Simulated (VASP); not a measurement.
# K2Pd (P1) in VASP: single point with PBEsol

Aim: the single point of K2Pd with PBEsol.

Everything below comes from runs of VASP 6.6.1. Logs are shortened: lines on timing, memory, paths and dates and some standing lists are left out, and cuts for length are marked.

### Step 1. The cell of the first run

The typed cell holds 3 atoms: a = 5.657 Å, b = 5.657 Å, c = 3.333 Å, α = 90.00°, β = 90.00°, γ = 90.00°.

### Step 2. Single point, PBEsol (all K atoms moved 0.2 Å in one direction)

INCAR reads:

```
PREC = Accurate ; ENCUT = 520
EDIFF = 1E-7 ; ISMEAR = 0
SIGMA = 0.15 ; LREAL = False
LASPH = True ; NELM = 100
ALGO = Normal ; ISIF = 2
LWAVE = False ; LCHARG = False
GGA = PS ; NBANDS = 21
```

KPOINTS reads:

```
regular mesh
0
Gamma
  6 6 10
```

POSCAR reads:

```
K2Pd
1.0
    5.6568017265      0.0000000000      0.0000000000
    0.0000000000      5.6568017265      0.0000000000
    0.0000000000      0.0000000000      3.3334218237
K Pd
2 1
Direct
   -0.0046975708      0.5028547235      0.4823092922
    0.4953024292      0.0028547235      0.4823092922
    0.0093951416     -0.0057094470      0.0353814155
```

Potentials or basis: VASP PAW PBE potentials, release 64 (K_sv, Pd).

Launch:

```sh
$ cat potpaw_PBE.64/K_sv/POTCAR potpaw_PBE.64/Pd/POTCAR > POTCAR
$ mpirun -np 1 vasp_std > vasp.out
```

OUTCAR:

```text
PREC = Accurate
   ENCUT = 520
   EDIFF = 1E-7
   ISMEAR = 0
   LREAL = False
   LASPH = True
   NELM = 100
   ISIF = 2
   GGA = PS

 ion  position               nearest neighbor table
   1  0.995  0.503  0.482-   3 3.15   3 3.24   3 3.34   3 3.42
   2  0.495  0.003  0.482-   3 3.13   3 3.27   3 3.31   3 3.44
   3  0.009  0.994  0.035-   2 3.13   1 3.15   1 3.24   2 3.27   2 3.31   1 3.34   1 3.42   2 3.44

  LATTYP: Found a simple tetragonal cell.
 ALAT       =     5.6568017265
 C/A-ratio  =     0.5892767654

  Lattice vectors:

 A1 = (   5.6568017265,   0.0000000000,   0.0000000000)
 A2 = (   0.0000000000,   5.6568017265,   0.0000000000)
 A3 = (   0.0000000000,   0.0000000000,   3.3334218237)

Analysis of symmetry for initial positions (statically):
=====================================================================
 Subroutine PRICEL returns:
 Original cell was already a primitive cell.

 Routine SETGRP: Setting up the symmetry group for a
 simple tetragonal supercell.

 Subroutine GETGRP returns: Found  1 space group operations
 (whereof  1 operations were pure point group operations)
 out of a pool of 16 trial point group operations.

The static configuration has the point symmetry C_1 .

Analysis of symmetry for dynamics (positions and initial velocities):
=====================================================================
 Subroutine PRICEL returns:
 Original cell was already a primitive cell.

 Routine SETGRP: Setting up the symmetry group for a
 simple tetragonal supercell.

 Subroutine GETGRP returns: Found  1 space group operations
 (whereof  1 operations were pure point group operations)
 out of a pool of 16 trial point group operations.

The dynamic configuration has the point symmetry C_1 .

 Subroutine INISYM returns: Found  1 space group operations
 (whereof  1 operations are pure point group operations),
 and found     1 'primitive' translations

----------------------------------------------------------------------------------------

                                     Primitive cell

  volume of cell :     106.6675

  direct lattice vectors                    reciprocal lattice vectors
     5.656801727  0.000000000  0.000000000     0.176778337  0.000000000  0.000000000
     0.000000000  5.656801727  0.000000000     0.000000000  0.176778337  0.000000000
     0.000000000  0.000000000  3.333421824     0.000000000  0.000000000  0.299992036

  length of vectors
     5.656801727  5.656801727  3.333421824     0.176778337  0.176778337  0.299992036

  position of ions in fractional coordinates (direct lattice)
     0.995302429  0.502854724  0.482309292
     0.495302429  0.002854724  0.482309292
     0.009395142  0.994290553  0.035381415

  ion indices of the primitive-cell ions
   primitive index   ion index
                 1           1
                 2           2
                 3           3

----------------------------------------------------------------------------------------

 KPOINTS: regular mesh

Automatic generation of k-mesh.
 Grid dimensions read from file:
 generate k-points for:    6    6   10

 Generating k-lattice:

  Cartesian coordinates                     Fractional coordinates (reciprocal lattice)
     0.029463056  0.000000000  0.000000000     0.166666667  0.000000000  0.000000000
     0.000000000  0.029463056  0.000000000     0.000000000  0.166666667  0.000000000
     0.000000000  0.000000000  0.029999204     0.000000000  0.000000000  0.100000000

  Length of vectors
     0.029463056  0.029463056  0.029999204

  Shift w.r.t. Gamma in fractional coordinates (k-lattice)
     0.000000000  0.000000000  0.000000000

 Subroutine IBZKPT returns following result:
 ===========================================

 Found    184 irreducible k-points:

 Following reciprocal coordinates:
            Coordinates               Weight
  0.000000  0.000000  0.000000      1.000000
  0.166667  0.000000  0.000000      2.000000
  0.000000  0.166667  0.000000      2.000000
  0.333333  0.000000  0.000000      2.000000
  0.000000  0.333333  0.000000      2.000000
  0.500000  0.000000  0.000000      1.000000
[... 16 lines left out ...]
  0.000000  0.166667  0.100000      2.000000
 -0.166667  0.000000  0.100000      2.000000
 [... further k-points ...]
   k-points           NKPTS =    184   k-points in BZ     NKDIM =    184   number of bands    NBANDS=     21
   number of dos      NEDOS =    301   number of ions     NIONS =      3
   total plane-waves  NPLWV =  49392
   dimension x,y,z NGX =    42 NGY =   42 NGZ =   28
   dimension x,y,z NGXF=    84 NGYF=   84 NGZF=   56
   ions per type =               2   1
   NGX,Y,Z   is equivalent  to a cutoff of  12.34, 12.34, 13.96 a.u.
   NGXF,Y,Z  is equivalent  to a cutoff of  24.69, 24.69, 27.93 a.u.
 SYSTEM =  unknown system
   PREC   = accura    normal or accurate (medium, high low for compatibility)
   ISTART =      0    job   : 0-new  1-cont  2-samecut
   ICHARG =      2    charge: 1-file 2-atom 10-const
   ISPIN  =      1    spin polarized calculation?
   LNONCOLLINEAR =      F non collinear calculations
   LSORBIT =      F    spin-orbit coupling
   LASPH  =      T    aspherical Exc in radial PAW
   ENCUT  =  520.0 eV  38.22 Ry    6.18 a.u.  10.52 10.52  6.20*2*pi/ulx,y,z
   NELM   =    100;   NELMIN=  2; NELMDL= -5     # of ELM steps
   EDIFF  = 0.1E-06   stopping-criterion for ELM
   LREAL  =      F    real-space projection
   EDIFFG = 0.1E-05   stopping-criterion for IOM
   NSW    =      0    number of steps for IOM
   IBRION =     -1    ionic relax: 0-MD 1-quasi-New 2-CG
   NFREE  =      0    steps in history (QN), initial steepest desc. (CG)
   ISIF   =      2    stress and relaxation
   ISYM   =      2    0-nonsym 1-usesym 2-fastsym
   POTIM  = 0.5000    time-step for ionic-motion
   TEBEG  =    0.0;   TEEND  =   0.0 temperature during run
   PSTRESS=    0.0 pullay stress
   NELECT =      28.0000    total number of electrons
   NUPDOWN=      -1.0000    fix difference up-down
   EMIN   =  10.00;   EMAX   =-10.00  energy-range for DOS
   EFERMI =   0.00;   METHOD = LEGACY
   ISMEAR =     0;   SIGMA  =   0.15  broadening in eV -4-tet -1-fermi 0-gaus
   EFERMI_NEDOS =   21; number of points for ismear=-14 and -15
   IALGO  =     38    algorithm
   IMIX   =      4    mixing-type and parameters
     AMIX     =   0.40;   BMIX     =  1.00
     AMIX_MAG =   1.60;   BMIX_MAG =  1.00
  volume/ion in A,a.u.               =      35.56       239.94
  Fermi-wavevector in a.u.,A,eV,Ry     =   1.048214  1.980838 14.949447  1.098753
  Thomas-Fermi vector in A             =   2.183127
   LORBIT       =      0    0 simple, 1 ext, 2 COOP (PROOUT), +10 PAW based schemes
   GGA     = PS    functional components
   LHFCALC =     F    Hartree Fock is set to
   AEXX    =    0.0000 exact exchange contribution
   IVDW    =     0    specifies the selected vdW correction
   LEPSILON=     F    determine dielectric tensor
   LRPA    =     F    only Hartree local field effects (RPA)
 non-spin polarized calculation
 Gauss-broadening in eV      SIGMA  =   0.15
  energy-cutoff  :      520.00
  volume of cell :      106.67
 maximum number of plane-waves:      2908
   NGX = 21   NGY = 21   NGZ = 13

 number of electron      27.9999999 magnetization

 Free energy of the ion-electron system (eV)
  ---------------------------------------------------
  ext. energy  EPLUGINS =         0.00000000
  ---------------------------------------------------
  free energy    TOTEN  =        -7.52622804 eV

  energy without entropy =       -7.50946314  energy(sigma->0) =       -7.51784559

 E-fermi :   1.6557     XC(G=0):  -7.8360

 val. band max:        1.5977971424   @ k =   0.5000   0.1667   0.2000
 cond. band min:       1.6692353835   @ k =   0.1667  -0.3333   0.4000
 fundamental gap:      0.0714382412
 Fermi energy:         1.6556676890

 k-point     1 :       0.0000    0.0000    0.0000
  band No.  band energies     occupation
      1     -29.4840      2.00000
      2     -29.4595      2.00000
      3     -13.1561      2.00000
      4     -13.1537      2.00000
      5     -12.9203      2.00000
      6     -12.9190      2.00000
[... 13 lines left out ...]
     20       5.6581      0.00000
     21       8.7250      0.00000

 k-point     2 :       0.1667    0.0000    0.0000
  band No.  band energies     occupation
      1     -29.4823      2.00000
      2     -29.4611      2.00000
      3     -13.1504      2.00000
      4     -13.1458      2.00000
      5     -12.9326      2.00000
      6     -12.9288      2.00000
[... 13 lines left out ...]
     20       5.6182      0.00000
     21       7.7867      0.00000

 k-point     3 :       0.0000    0.1667    0.0000
  band No.  band energies     occupation
      1     -29.4823      2.00000
      2     -29.4611      2.00000
      3     -13.1483      2.00000
      4     -13.1478      2.00000
      5     -12.9340      2.00000
      6     -12.9274      2.00000
[... 13 lines left out ...]
     20       5.6159      0.00000
     21       7.7905      0.00000

 k-point     4 :       0.3333    0.0000    0.0000
  band No.  band energies     occupation
      1     -29.4779      2.00000
      2     -29.4652      2.00000
      3     -13.1360      2.00000
      4     -13.1277      2.00000
      5     -12.9625      2.00000
      6     -12.9479      2.00000
[... 13 lines left out ...]
     20       5.9650      0.00000
     21       6.8444      0.00000

 k-point     5 :       0.0000    0.3333    0.0000
  band No.  band energies     occupation
      1     -29.4778      2.00000
      2     -29.4653      2.00000
      3     -13.1331      2.00000
      4     -13.1306      2.00000
      5     -12.9642      2.00000
      6     -12.9461      2.00000
[... 13 lines left out ...]
     20       5.9623      0.00000
     21       6.8470      0.00000

 k-point     6 :       0.5000    0.0000    0.0000
  band No.  band energies     occupation
      1     -29.4734      2.00000
      2     -29.4696      2.00000
      3     -13.1266      2.00000
      4     -13.1170      2.00000
      5     -12.9797      2.00000
      6     -12.9592      2.00000
[... 13 lines left out ...]
     20       6.1285      0.00000
     21       6.5211      0.00000

 k-point     7 :       0.0000    0.5000    0.0000
  band No.  band energies     occupation
      1     -29.4730      2.00000
      2     -29.4700      2.00000
      3     -13.1233      2.00000
      4     -13.1202      2.00000
      5     -12.9818      2.00000
      6     -12.9570      2.00000
[... 13 lines left out ...]
     20       6.1243      0.00000
     21       6.5241      0.00000
[... 291 lines left out ...]
      1     -29.4729      2.00000
      2     -29.4695      2.00000
      3     -13.2307      2.00000
      4     -13.0974      2.00000
      5     -13.0165      2.00000
      6     -12.8588      2.00000
[... 13 lines left out ...]
     20       6.5600      0.00000
     21       6.5699      0.00000

 k-point    21 :       0.0000    0.0000    0.1000
  band No.  band energies     occupation
      1     -29.4757      2.00000
      2     -29.4514      2.00000
      3     -13.1457      2.00000
      4     -13.1433      2.00000
      5     -12.9114      2.00000
      6     -12.9102      2.00000
[... 13 lines left out ...]
     20       5.7914      0.00000
     21       8.3368      0.00000

 k-point    22 :       0.1667    0.0000    0.1000
  band No.  band energies     occupation
      1     -29.4740      2.00000
      2     -29.4529      2.00000
      3     -13.1400      2.00000
      4     -13.1354      2.00000
      5     -12.9234      2.00000
      6     -12.9197      2.00000
[... 13 lines left out ...]
     20       5.7800      0.00000
     21       7.6986      0.00000

 k-point    23 :       0.0000    0.1667    0.1000
  band No.  band energies     occupation
      1     -29.4740      2.00000
      2     -29.4530      2.00000
      3     -13.1380      2.00000
      4     -13.1374      2.00000
      5     -12.9245      2.00000
      6     -12.9183      2.00000
[... 13 lines left out ...]
     20       5.7845      0.00000
     21       7.7060      0.00000

 k-point    24 :      -0.1667    0.0000    0.1000
  band No.  band energies     occupation
      1     -29.4740      2.00000
      2     -29.4529      2.00000
      3     -13.1400      2.00000
      4     -13.1354      2.00000
      5     -12.9231      2.00000
      6     -12.9197      2.00000
[... 13 lines left out ...]
     20       5.7899      0.00000
     21       7.7031      0.00000

 [... further k-points ...]

------------------------ aborting loop because EDIFF is reached ----------------------------------------

  FORCE on cell =-STRESS in cart. coord.  units (eV):
  Direction    XX          YY          ZZ          XY          YZ          ZX
  --------------------------------------------------------------------------------------
  -------------------------------------------------------------------------------------
  Total        0.1055890      0.0838417      0.0563153      0.0114135     -0.0207537      0.0344494
  in kB        1.5859774      1.2593268      0.8458723      0.1714340     -0.3117262      0.5174403
  external PRESSURE =       1.2303922 kB  Pullay stress =       0.0000000 kB

 VOLUME and BASIS-vectors are now :
 -----------------------------------------------------------------------------
  energy-cutoff  :      520.00
  volume of cell :      106.67
      direct lattice vectors                 reciprocal lattice vectors
     5.656801727  0.000000000  0.000000000     0.176778337  0.000000000  0.000000000
     0.000000000  5.656801727  0.000000000     0.000000000  0.176778337  0.000000000
     0.000000000  0.000000000  3.333421824     0.000000000  0.000000000  0.299992036

 POSITION                                       TOTAL-FORCE (eV/Angst)
 -----------------------------------------------------------------------------------
      5.63023      2.84455      1.60774         0.013117     -0.068667      0.081319
      2.80183      0.01615      1.60774         0.113812     -0.007734      0.082511
      0.05315      5.62450      0.11794        -0.126929      0.076401     -0.163830
 -----------------------------------------------------------------------------------
    total drift:                               -0.000033     -0.000087     -0.000022

  FREE ENERGIE OF THE ION-ELECTRON SYSTEM (eV)
  ---------------------------------------------------
  free  energy   TOTEN  =        -7.5262280376 eV

  energy  without entropy=       -7.5094631394  energy(sigma->0) =       -7.51784559
```

It took 3.1 min on 1 thread of Intel Xeon 6975P-C (Granite Rapids), shared host; peak memory 0.51 GiB.

What came out:

* Free energy: -7.5262 eV
* Pressure: 0.1 GPa
* Largest force: 0.221 eV/Å
* Band gap on the k mesh: zero (bands 14 and 15 overlap by 2.12 eV)

Forces in eV/Å, atoms in the order of the input:
```
K    0.013 -0.069  0.081
K    0.114 -0.008  0.083
Pd  -0.127  0.076 -0.164
```

Caveat: the cell differs from its parent crystal (all K atoms moved 0.2 Å in one direction); the PAW data sets were made with another functional, which shifts forces and pressure a little.

The gap in the log of VASP goes by the Fermi energy; the results here count the filled bands.